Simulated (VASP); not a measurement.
# Mg: molecular dynamics, part 2 of 3

Wanted: temperature, pressure and structure of Mg along a short trajectory. The start is a computed cell from the Materials Project.

VASP 6.6.1, plane waves and PAW; the level of theory is named at each step.

So far. Step 2 (Relax the host): The run ended after 3 ionic steps, 0.023 eV below its first step, once forces and stress met EDIFFG = -0.02.

### Step 3. Molecular dynamics

This step: molecular dynamics on a force field learned on the fly from LDA, most frames from the fitted field; plane waves and PAW (Mg) (VASP 6.6.1).

System of this step: Mg. The structure is hexagonal, space group P6_3/mmc (No. 194). The conventional cell has a = 3.132 Å, b = 3.132 Å, c = 10.138 Å, α = 90.00°, β = 90.00°, γ = 120.00°. Nearest to Mg lie 12 Mg at 3.11 to 3.13 Å. Mg has 12 Mg at 3.11 to 3.13 Å nearest.

Few k-points, a looser threshold and, at fixed cell, a modest cutoff make many steps affordable, at some cost in the accuracy of forces and more in that of pressure. The electronic smearing is set to the highest ionic temperature of the stage, and to no less than 300 K.

Input file INCAR:

```
SYSTEM = Mg
PREC = Normal
ENCUT = 220
EDIFF = 1E-04
NELM = 120
ISMEAR = -1
SIGMA = 0.1723
LREAL = Auto
ALGO = VeryFast
GGA = CA
NBANDS = 64
LWAVE = .FALSE.
LCHARG = .FALSE.
KPAR = 4
LASPH = .TRUE.
IBRION = 0
NSW = 1250
POTIM = 2
TEBEG = 2000
TEEND = 2000
ISYM = 0
ISIF = 2
NELMIN = 4
MAXMIX = 40
NBLOCK = 1
RANDOM_SEED = 239917 0 0
NWRITE = 1
MDALGO = 4
NHC_NCHAINS = 3
NHC_PERIOD = 40
ML_LMLFF = .TRUE.
ML_MODE = train
```

Input file POSCAR:

```
Mg
1.0
    9.3958637892      0.0000000000      0.0000000000
   -4.6979318946      8.1370567320      0.0000000000
    0.0000000000      0.0000000000     10.1383132656
Mg
36
Direct
    0.2222222222      0.1111111111      0.7500000000
    0.2222222222      0.4444444444      0.7500000000
    0.2222222222      0.7777777778      0.7500000000
    0.5555555556      0.1111111111      0.7500000000
    0.5555555556      0.4444444444      0.7500000000
    0.5555555556      0.7777777778      0.7500000000
    0.8888888889      0.1111111111      0.7500000000
    0.8888888889      0.4444444444      0.7500000000
    0.8888888889      0.7777777778      0.7500000000
    0.0000000000      0.0000000000      0.5000000000
    0.0000000000      0.3333333333      0.5000000000
    0.0000000000      0.6666666667      0.5000000000
    0.3333333333      0.0000000000      0.5000000000
    0.3333333333      0.3333333333      0.5000000000
    0.3333333333      0.6666666667      0.5000000000
    0.6666666667      0.0000000000      0.5000000000
    0.6666666667      0.3333333333      0.5000000000
    0.6666666667      0.6666666667      0.5000000000
    0.1111111111      0.2222222222      0.2500000000
    0.1111111111      0.5555555556      0.2500000000
    0.1111111111      0.8888888889      0.2500000000
    0.4444444444      0.2222222222      0.2500000000
    0.4444444444      0.5555555556      0.2500000000
    0.4444444444      0.8888888889      0.2500000000
    0.7777777778      0.2222222222      0.2500000000
    0.7777777778      0.5555555556      0.2500000000
    0.7777777778      0.8888888889      0.2500000000
    0.0000000000      0.0000000000      0.0000000000
    0.0000000000      0.3333333333      0.0000000000
    0.0000000000      0.6666666667      0.0000000000
    0.3333333333      0.0000000000      0.0000000000
    0.3333333333      0.3333333333      0.0000000000
    0.3333333333      0.6666666667      0.0000000000
    0.6666666667      0.0000000000      0.0000000000
    0.6666666667      0.3333333333      0.0000000000
    0.6666666667      0.6666666667      0.0000000000
```

Input file KPOINTS:

```
Automatic mesh
0
Gamma
2 2 2
0 0 0
```

Potentials, in the order of the species: Mg (LDA family, release 64).

Launch:

```sh
$ mpirun -np 4 vasp_std
```

The log of the run:

```text
[banner, memory and clock lines left out]
running    4 mpi-ranks, on    1 nodes
 distrk:  each k-point on    1 cores,    4 groups
 distr:  one band on    1 cores,    1 groups

 POSCAR found type information on POSCAR Mg
 POSCAR found :  1 types and      36 ions
 LDA part: xc-table for (Slater(with rela. corr.)+CA(PZ))
 , standard interpolation
 Machine learning feature enabled
 Passing communicator to machine learning
 Initializing machine learning...
 - Setting up shared memory
 - Starting setup for ML_MODE = train
 - No ML_AB file present, starting from scratch
 - Set file names and create output files
 - Determine present atom types
 - Setting up force field parameters
 - Estimating memory consumption
 - Allocating main work arrays
 - Preparing memory for new training data
 - Preparing spherical harmonics calculator
 Completed machine learning initialization
 POSCAR, INCAR and KPOINTS ok, starting setup
 FFT: planning ... GRIDC
 FFT: planning ... GRID_SOFT
 FFT: planning ... GRID
 WAVECAR not read
 entering main loop
       N       E                     dE             d eps       ncg     rms          rms(c)
RMM:   1     0.925276516433E+02    0.92528E+02   -0.80589E+03   512   0.327E+02
RMM:   2    -0.342991030527E+02   -0.12683E+03   -0.11967E+03   512   0.670E+01
RMM:   3    -0.576519865225E+02   -0.23353E+02   -0.20644E+02   512   0.195E+01
RMM:   4    -0.629564111790E+02   -0.53044E+01   -0.36093E+01   512   0.996E+00
RMM:   5    -0.644205115389E+02   -0.14641E+01   -0.95601E+00   512   0.466E+00
RMM:   6    -0.648182980213E+02   -0.39779E+00   -0.29148E+00   512   0.234E+00
RMM:   7    -0.649356188774E+02   -0.11732E+00   -0.92812E-01   512   0.121E+00
RMM:   8    -0.649712319550E+02   -0.35613E-01   -0.30252E-01   512   0.623E-01
RMM:   9    -0.649838261256E+02   -0.12594E-01   -0.11164E-01   971   0.326E-01
RMM:  10    -0.649876353807E+02   -0.38093E-02   -0.33673E-02   884   0.152E-01
RMM:  11    -0.649882191423E+02   -0.58376E-03   -0.44218E-03   791   0.675E-02
RMM:  12    -0.649883819312E+02   -0.16279E-03   -0.15761E-03   677   0.325E-02    0.394E+00
RMM:  13    -0.647773301294E+02    0.21105E+00   -0.10520E-02  1025   0.306E-01    0.250E+00
RMM:  14    -0.646112155414E+02    0.16611E+00   -0.38605E-02  1024   0.595E-01    0.120E-01
RMM:  15    -0.646110776465E+02    0.13789E-03   -0.22203E-03  1025   0.143E-01    0.236E-02
RMM:  16    -0.646110793365E+02   -0.16899E-05   -0.18653E-04   776   0.439E-02
      1 T=  2000. E= -.55562824E+02 F= -.64611079E+02 E0= -.63699192E+02  EK= 0.90483E+01 SP= -.27E-04 SK= 0.27E-04
 bond charge predicted
       N       E                     dE             d eps       ncg     rms          rms(c)
RMM:   1    -0.645638814669E+02    0.47196E-01   -0.12079E+00  1024   0.306E+00    0.223E-01
RMM:   2    -0.645662562258E+02   -0.23748E-02   -0.65296E-02  1024   0.820E-01    0.109E-01
RMM:   3    -0.645669179074E+02   -0.66168E-03   -0.12575E-02  1026   0.386E-01    0.556E-02
RMM:   4    -0.645670384463E+02   -0.12054E-03   -0.18026E-03  1039   0.149E-01    0.220E-02
RMM:   5    -0.645670816561E+02   -0.43210E-04   -0.41750E-04   974   0.718E-02
      2 T=  1990. E= -.55563018E+02 F= -.64567082E+02 E0= -.63655000E+02  EK= 0.90041E+01 SP= -.25E-03 SK= 0.24E-03
[... from here on, the cycles between the ionic steps are left out ...]
     21 T=   485. E= -.55547057E+02 F= -.57566054E+02 E0= -.57566054E+02  EK= 0.22072E+01 SP= -.60E+00 SK= 0.41E+00
     41 T=  1198. E= -.55534389E+02 F= -.59654844E+02 E0= -.59654844E+02  EK= 0.54488E+01 SP= -.30E+01 SK= 0.17E+01
     61 T=   990. E= -.55517847E+02 F= -.57732785E+02 E0= -.57732785E+02  EK= 0.45043E+01 SP= -.43E+01 SK= 0.20E+01
     81 T=  1479. E= -.55503897E+02 F= -.58536017E+02 E0= -.58536017E+02  EK= 0.67323E+01 SP= -.61E+01 SK= 0.24E+01
    101 T=  1630. E= -.55502873E+02 F= -.57613730E+02 E0= -.57613730E+02  EK= 0.74181E+01 SP= -.77E+01 SK= 0.24E+01
    121 T=  1489. E= -.55502839E+02 F= -.55356932E+02 E0= -.55356932E+02  EK= 0.67715E+01 SP= -.91E+01 SK= 0.22E+01
    141 T=  1948. E= -.55500715E+02 F= -.55783274E+02 E0= -.55783274E+02  EK= 0.88541E+01 SP= -.11E+02 SK= 0.20E+01
    161 T=  2175. E= -.55505626E+02 F= -.55328469E+02 E0= -.55328469E+02  EK= 0.98734E+01 SP= -.12E+02 SK= 0.16E+01
    181 T=  1800. E= -.55510929E+02 F= -.52615498E+02 E0= -.52615498E+02  EK= 0.81589E+01 SP= -.12E+02 SK= 0.12E+01
    201 T=  1878. E= -.55450857E+02 F= -.52024279E+02 E0= -.52024279E+02  EK= 0.85208E+01 SP= -.13E+02 SK= 0.96E+00
    221 T=  2358. E= -.55430335E+02 F= -.53023495E+02 E0= -.53023495E+02  EK= 0.10695E+02 SP= -.14E+02 SK= 0.68E+00
    241 T=  2596. E= -.55401494E+02 F= -.53476500E+02 E0= -.53476500E+02  EK= 0.11741E+02 SP= -.14E+02 SK= 0.38E+00
    261 T=  2542. E= -.55441387E+02 F= -.54005848E+02 E0= -.54005848E+02  EK= 0.11462E+02 SP= -.13E+02 SK= 0.39E+00
    281 T=  1888. E= -.55429939E+02 F= -.52295660E+02 E0= -.52295660E+02  EK= 0.85174E+01 SP= -.12E+02 SK= 0.23E+00
    301 T=  1920. E= -.55418938E+02 F= -.53422287E+02 E0= -.53422287E+02  EK= 0.86625E+01 SP= -.11E+02 SK= 0.16E+00
    321 T=  1761. E= -.55398276E+02 F= -.53146994E+02 E0= -.53146994E+02  EK= 0.79631E+01 SP= -.10E+02 SK= 0.46E-02
    341 T=  2250. E= -.55404162E+02 F= -.55304608E+02 E0= -.55304608E+02  EK= 0.10178E+02 SP= -.10E+02 SK= 0.30E-01
    361 T=  2046. E= -.55421454E+02 F= -.54573317E+02 E0= -.54573317E+02  EK= 0.92483E+01 SP= -.10E+02 SK= 0.14E+00
    381 T=  1446. E= -.55405036E+02 F= -.52028974E+02 E0= -.52028974E+02  EK= 0.65479E+01 SP= -.10E+02 SK= 0.26E+00
    401 T=  1888. E= -.55385765E+02 F= -.53329954E+02 E0= -.53329954E+02  EK= 0.85668E+01 SP= -.11E+02 SK= 0.38E+00
    421 T=  2318. E= -.55375679E+02 F= -.53771424E+02 E0= -.53771424E+02  EK= 0.10534E+02 SP= -.13E+02 SK= 0.37E+00
    441 T=  2192. E= -.55403249E+02 F= -.51872830E+02 E0= -.51872830E+02  EK= 0.99322E+01 SP= -.14E+02 SK= 0.68E-01
    461 T=  2005. E= -.55420841E+02 F= -.50678286E+02 E0= -.50678286E+02  EK= 0.90710E+01 SP= -.14E+02 SK= 0.20E-02
    481 T=  2066. E= -.55416472E+02 F= -.50973222E+02 E0= -.50973222E+02  EK= 0.93400E+01 SP= -.14E+02 SK= 0.65E-01
    501 T=  2257. E= -.55448444E+02 F= -.52490986E+02 E0= -.52490986E+02  EK= 0.10177E+02 SP= -.13E+02 SK= 0.29E+00
    521 T=  1992. E= -.55465673E+02 F= -.52933437E+02 E0= -.52933437E+02  EK= 0.89668E+01 SP= -.12E+02 SK= 0.43E+00
    541 T=  2057. E= -.55456417E+02 F= -.54998261E+02 E0= -.54998261E+02  EK= 0.92716E+01 SP= -.10E+02 SK= 0.47E+00
    561 T=  1763. E= -.55426957E+02 F= -.54453516E+02 E0= -.54453516E+02  EK= 0.79686E+01 SP= -.92E+01 SK= 0.28E+00
    581 T=  2349. E= -.55437702E+02 F= -.57407429E+02 E0= -.57407429E+02  EK= 0.10611E+02 SP= -.88E+01 SK= 0.14E+00
    601 T=  1600. E= -.55425740E+02 F= -.54553353E+02 E0= -.54553353E+02  EK= 0.72361E+01 SP= -.81E+01 SK= 0.34E-01
    621 T=  1786. E= -.55411501E+02 F= -.55283085E+02 E0= -.55283085E+02  EK= 0.80902E+01 SP= -.82E+01 SK= 0.24E-01
    641 T=  2088. E= -.55413123E+02 F= -.56167091E+02 E0= -.56167091E+02  EK= 0.94563E+01 SP= -.88E+01 SK= 0.61E-01
    661 T=  1780. E= -.55403498E+02 F= -.54331074E+02 E0= -.54331074E+02  EK= 0.80705E+01 SP= -.93E+01 SK= 0.20E+00
    681 T=  1954. E= -.55382678E+02 F= -.54003858E+02 E0= -.54003858E+02  EK= 0.88779E+01 SP= -.11E+02 SK= 0.36E+00
    701 T=  2435. E= -.55379336E+02 F= -.54301284E+02 E0= -.54301284E+02  EK= 0.11062E+02 SP= -.12E+02 SK= 0.30E+00
    721 T=  2370. E= -.55415397E+02 F= -.52755964E+02 E0= -.52755964E+02  EK= 0.10746E+02 SP= -.14E+02 SK= 0.21E+00
    741 T=  2340. E= -.55446966E+02 F= -.52406870E+02 E0= -.52406870E+02  EK= 0.10576E+02 SP= -.14E+02 SK= 0.17E+00
    761 T=  2260. E= -.55367703E+02 F= -.52350186E+02 E0= -.51397467E+02  EK= 0.10212E+02 SP= -.13E+02 SK= 0.18E+00
    781 T=  1919. E= -.55448594E+02 F= -.51364130E+02 E0= -.51364130E+02  EK= 0.86711E+01 SP= -.13E+02 SK= 0.19E+00
    801 T=  2328. E= -.55456727E+02 F= -.53603539E+02 E0= -.53603539E+02  EK= 0.10517E+02 SP= -.13E+02 SK= 0.18E+00
    821 T=  1887. E= -.55443284E+02 F= -.51993183E+02 E0= -.51993183E+02  EK= 0.85344E+01 SP= -.12E+02 SK= 0.12E+00
    841 T=  2238. E= -.55442477E+02 F= -.53511698E+02 E0= -.53511698E+02  EK= 0.10127E+02 SP= -.12E+02 SK= 0.85E-01
    861 T=  1847. E= -.55428691E+02 F= -.51587015E+02 E0= -.51587015E+02  EK= 0.83673E+01 SP= -.12E+02 SK= 0.10E+00
    881 T=  2144. E= -.55432619E+02 F= -.52563233E+02 E0= -.52563233E+02  EK= 0.97073E+01 SP= -.13E+02 SK= 0.14E+00
    901 T=  1723. E= -.55416073E+02 F= -.50576505E+02 E0= -.50576505E+02  EK= 0.77963E+01 SP= -.13E+02 SK= 0.23E+00
    921 T=  1932. E= -.55415963E+02 F= -.51353062E+02 E0= -.51353062E+02  EK= 0.87422E+01 SP= -.13E+02 SK= 0.41E+00
    941 T=  2165. E= -.55411804E+02 F= -.52141884E+02 E0= -.52141884E+02  EK= 0.98043E+01 SP= -.14E+02 SK= 0.69E+00
    961 T=  2351. E= -.55413987E+02 F= -.52623889E+02 E0= -.52623889E+02  EK= 0.10642E+02 SP= -.14E+02 SK= 0.89E+00
    981 T=  1770. E= -.55411054E+02 F= -.49845781E+02 E0= -.49845781E+02  EK= 0.80107E+01 SP= -.14E+02 SK= 0.80E+00
   1001 T=  2348. E= -.55390112E+02 F= -.51918497E+02 E0= -.51918497E+02  EK= 0.10639E+02 SP= -.15E+02 SK= 0.62E+00
   1021 T=  2328. E= -.55395249E+02 F= -.51444312E+02 E0= -.51444312E+02  EK= 0.10538E+02 SP= -.15E+02 SK= 0.42E+00
   1041 T=  1917. E= -.55392466E+02 F= -.49593089E+02 E0= -.49593089E+02  EK= 0.86697E+01 SP= -.15E+02 SK= 0.28E+00
   1061 T=  2034. E= -.55405504E+02 F= -.50363819E+02 E0= -.50363819E+02  EK= 0.91910E+01 SP= -.14E+02 SK= 0.21E+00
   1081 T=  2165. E= -.55409224E+02 F= -.51431230E+02 E0= -.51431230E+02  EK= 0.97811E+01 SP= -.14E+02 SK= 0.15E+00
   1101 T=  2254. E= -.55428180E+02 F= -.52773405E+02 E0= -.52773405E+02  EK= 0.10166E+02 SP= -.13E+02 SK= 0.20E+00
   1121 T=  1515. E= -.55409936E+02 F= -.50646986E+02 E0= -.50646986E+02  EK= 0.68370E+01 SP= -.12E+02 SK= 0.11E+00
   1141 T=  1721. E= -.55396281E+02 F= -.51984999E+02 E0= -.51984999E+02  EK= 0.77811E+01 SP= -.11E+02 SK= 0.13E-01
   1161 T=  1699. E= -.55382223E+02 F= -.51766402E+02 E0= -.51766402E+02  EK= 0.76964E+01 SP= -.11E+02 SK= 0.11E+00
   1181 T=  2298. E= -.55373614E+02 F= -.53730847E+02 E0= -.53730847E+02  EK= 0.10419E+02 SP= -.12E+02 SK= 0.24E+00
   1201 T=  1719. E= -.55362096E+02 F= -.50257425E+02 E0= -.50257425E+02  EK= 0.78035E+01 SP= -.13E+02 SK= 0.41E+00
   1221 T=  2210. E= -.55332852E+02 F= -.50566150E+02 E0= -.50566150E+02  EK= 0.10059E+02 SP= -.15E+02 SK= 0.51E+00
   1241 T=  2128. E= -.55353872E+02 F= -.48535023E+02 E0= -.48535023E+02  EK= 0.96542E+01 SP= -.17E+02 SK= 0.29E+00
   1249 T=  2402. E= -.55362763E+02 F= -.49429954E+02 E0= -.49429954E+02  EK= 0.10883E+02 SP= -.17E+02 SK= 0.19E+00
   1250 T=  2408. E= -.55364214E+02 F= -.49426855E+02 E0= -.49426855E+02  EK= 0.10907E+02 SP= -.17E+02 SK= 0.18E+00
```

The job ended after 30 min (4 MPI ranks of Intel Xeon Platinum 8175M at 2.50GHz (Skylake/Cascade Lake), shared host; peak memory 3.7 GiB; 1.6 h of CPU time).

OUTCAR, selected parts (step 3):

```text
 Found      8 irreducible k-points:

   k-points           NKPTS =      8   k-points in BZ     NKDIM =      8   number of bands    NBANDS=     64

   dimension x,y,z NGX =    36 NGY =   36 NGZ =   40
   dimension x,y,z NGXF=    72 NGYF=   72 NGZF=   80

   ENCUT  =  220.0 eV  16.17 Ry    4.02 a.u.  11.36 11.36 12.26*2*pi/ulx,y,z

   NELECT =      72.0000    total number of electrons

 E-fermi :   2.7140

 k-point     1 :       0.0000    0.0000    0.0000
  band No.  band energies     occupation
    ...
     29       2.2299      1.88643
     30       2.6580      1.16120
     31       2.7139      1.00030
     32       2.7676      0.84594
     33       2.8423      0.64416
     34       2.9212      0.46206
     35       3.0170      0.29404
     36       3.0617      0.23466
     37       3.1318      0.16264
     38       3.1765      0.12787
    ...

 k-point     2 :       0.5000    0.0000    0.0000
  band No.  band energies     occupation
    ...
     35       2.3583      1.77480
     36       2.4589      1.62934
     37       2.5928      1.33800
     38       2.6803      1.09755
     39       2.7568      0.87667
     40       2.9813      0.34989
     41       3.0808      0.21275
     42       3.2289      0.09594
     43       3.7139      0.00602
     44       3.7947      0.00377
    ...

  Total       45.0662133     34.6005948     35.2134384     -7.5294467     -3.4511269     -1.3631555
  in kB       93.1519366     71.5194859     72.7862347    -15.5633787     -7.1334850     -2.8176446
  external PRESSURE =      79.1525524 kB  Pullay stress =       0.0000000 kB

  energy-cutoff  :      220.00
  volume of cell :      775.12
      direct lattice vectors                 reciprocal lattice vectors
     9.395863789  0.000000000  0.000000000     0.106429810  0.061447280  0.000000000
    -4.697931895  8.137056732  0.000000000     0.000000000  0.122894559  0.000000000
     0.000000000  0.000000000 10.138313266     0.000000000  0.000000000  0.098635737

 POSITION                                       TOTAL-FORCE (eV/Angst)
 -----------------------------------------------------------------------------------
     -0.44656      3.74611      6.14030        -0.117119      0.547054     -0.827179
     -1.70910      3.91881      8.66996        -0.384665      0.121986     -0.301392
      0.96354      1.57166      6.73967        -0.503162     -0.135627      0.152174
      2.20926      0.44079      8.64017         0.404871     -1.026394     -0.699597
      3.00153      3.15386      5.80989         0.612650     -0.529130     -1.188568
      0.44062      5.61731      0.30964         1.300992      0.617291     -1.955384
      3.04421      8.07079      7.54997        -0.363103     -0.272025     -1.432885
      4.09792      2.62664      8.40276         1.021964      0.006779      0.064458
      4.57034      5.55549      6.42005        -0.051342      0.240009      0.224769
      0.62563      0.02976      4.58675        -0.405751     -2.084667      0.859918
      6.18956      2.93969      6.38294         0.232274     -0.040706     -0.310551
      3.77282      5.72107      3.55443        -1.056162     -0.061883     -1.148644
     -1.70977      6.40737      6.92674        -0.141169     -0.225799     -0.370379
      3.47227      2.59768      2.62013         0.236371      0.634813      1.375644
      1.83740      5.64073      5.78624        -0.958373      0.618648      0.126759
      3.06887      0.37260      3.95585         1.059723     -0.236391      0.565033
      4.86135      0.59015      6.87237        -0.091503     -1.201209     -0.463603
      2.68123      8.03510      4.48089        -0.832572      0.881795      1.322260
      0.54317      1.94956      3.02095         1.065684      2.420866      0.393560
     -0.44815      5.88855      3.79796        -0.379081     -0.907387      0.056918
     -3.38270      7.83750      1.68791         1.064740     -1.154409     -0.249031
      0.86290      7.85749      2.51122        -0.176202      0.046228     -0.011854
      1.64226      4.35089      1.96248        -0.235026      0.395974      2.304084
     -1.19988      7.36437      0.37554        -0.138244      0.533531      0.159215
      7.25179      2.80033      3.36698         0.037811     -1.091399      0.024844
      6.00188      4.83490      4.24522         1.179018      0.631944      0.176463
      6.18236      4.58415      1.20528        -0.819236      0.986311      0.261613
      8.40875      0.33267      1.98947        -2.479064     -0.412930     -0.079400
      1.75501      2.22782      0.16522         0.223601      0.579227      1.409177
      4.90534      6.37157      8.98444         0.455700      0.043003      0.806799
     -0.49684      1.08608      9.55182         0.344127      0.822077     -0.064732
      1.97102      4.05525      8.31434        -1.415368      1.169355     -0.582187
      3.62682      4.33323      0.35659         0.349293      0.985291     -0.027357
      1.89133      8.02348     10.12864        -0.266088     -0.864905     -1.008465
     -0.88078      3.70481      0.97197         0.427621     -2.148274      1.194564
      4.95735      1.82876      0.79740         0.796829      0.109216     -0.757153
 -----------------------------------------------------------------------------------
    total drift:                                0.000039     -0.001735     -0.000108

  FREE ENERGIE OF THE ION-ELECTRON SYSTEM (eV)
  ---------------------------------------------------
  free  energy   TOTEN  =       -48.6269143561 eV

  energy  without entropy=      -46.7761688775  energy(sigma->0) =      -47.70154162

[... 7 further parts left out ...]
```

Rows from the run:

| time (fs) | T (K) | potential (meV/atom) |
| --- | --- | --- |
| 2.0 | 2000 | 0.0 |
| 164.0 | 1490 | 169.6 |
| 340.0 | 2350 | 251.6 |
| 504.0 | 2383 | 329.0 |
| 666.0 | 2007 | 288.2 |
| 830.0 | 1959 | 331.0 |
| 1006.0 | 2191 | 341.3 |
| 1168.0 | 2305 | 203.0 |
| 1332.0 | 1893 | 276.7 |
| 1494.0 | 2062 | 370.4 |
| 1670.0 | 1908 | 348.5 |
| 1834.0 | 2138 | 341.6 |
| 1996.0 | 2311 | 354.5 |
| 2160.0 | 2115 | 373.3 |
| 2336.0 | 1879 | 339.4 |
| 2500.0 | 2408 | 421.8 |

Mean square displacement at the end: Mg 7.4 Å².

Positions (Å) at 2500.0 fs:

```xyz
36
Lattice="9.396 0.000 0.000 -4.698 8.137 0.000 0.000 0.000 10.138" Properties=species:S:1:pos:R:3 pbc="T T T"
Mg   -0.330    3.899    6.061
Mg   -1.780    3.818    8.586
Mg    0.818    1.681    7.064
Mg    2.370    0.318    8.632
Mg    3.004    3.034    5.800
Mg    0.352    5.614    0.241
Mg    3.136    8.001    7.496
Mg    4.058    2.576    8.300
Mg    4.654    5.253    6.224
Mg    0.391    0.078    4.662
Mg    6.214    3.104    6.331
Mg    3.705    5.829    3.249
Mg   -1.748    6.527    6.617
Mg    3.580    2.638    2.653
Mg    1.601    5.677    5.716
Mg    3.148    0.460    4.001
Mg    4.882    0.484    6.939
Mg    2.702    8.092    4.618
Mg    0.715    2.068    3.149
Mg   -0.616    5.660    4.196
Mg   -3.387    7.788    1.418
Mg    0.858    7.833    2.596
Mg    1.587    4.287    2.219
Mg   -1.096    7.476    0.613
Mg    7.299    2.618    3.353
Mg    6.190    4.677    4.174
Mg    6.108    4.509    1.192
Mg    8.105    0.560    1.812
Mg    1.816    2.183    0.048
Mg    4.682    6.338    9.062
Mg   -0.442    1.349    9.659
Mg    2.018    4.263    8.402
Mg    3.782    4.191    0.442
Mg    1.964    7.879   10.018
Mg   -0.910    3.743    1.073
Mg    5.133    1.959    0.664
```

Numbers from this step:

| Property | Result |
| --- | --- |
| electronic cycles | 818 |
| electrons | 72 |
| mean temperature over the second half | 2043 K |
| mean potential energy over the second half | -1.444 eV/atom |
| first principles steps | 87 |

(Part 2 of 3 ends here.)

[Lines on the potential files, build, host, timing and source positions are cut from VASP's logs without a mark.]

[Logs are printed without paths, hosts, clocks, repeated set-up lines and the standing remarks that a program may print on its own settings, such as how far it seeks lower states.]

[Hosts, paths, dates, database ids (printed as entryN), source tags and the programs' standing remarks are cut or masked in the printed files.]

[Runs that stopped without an error message from VASP are left out.]
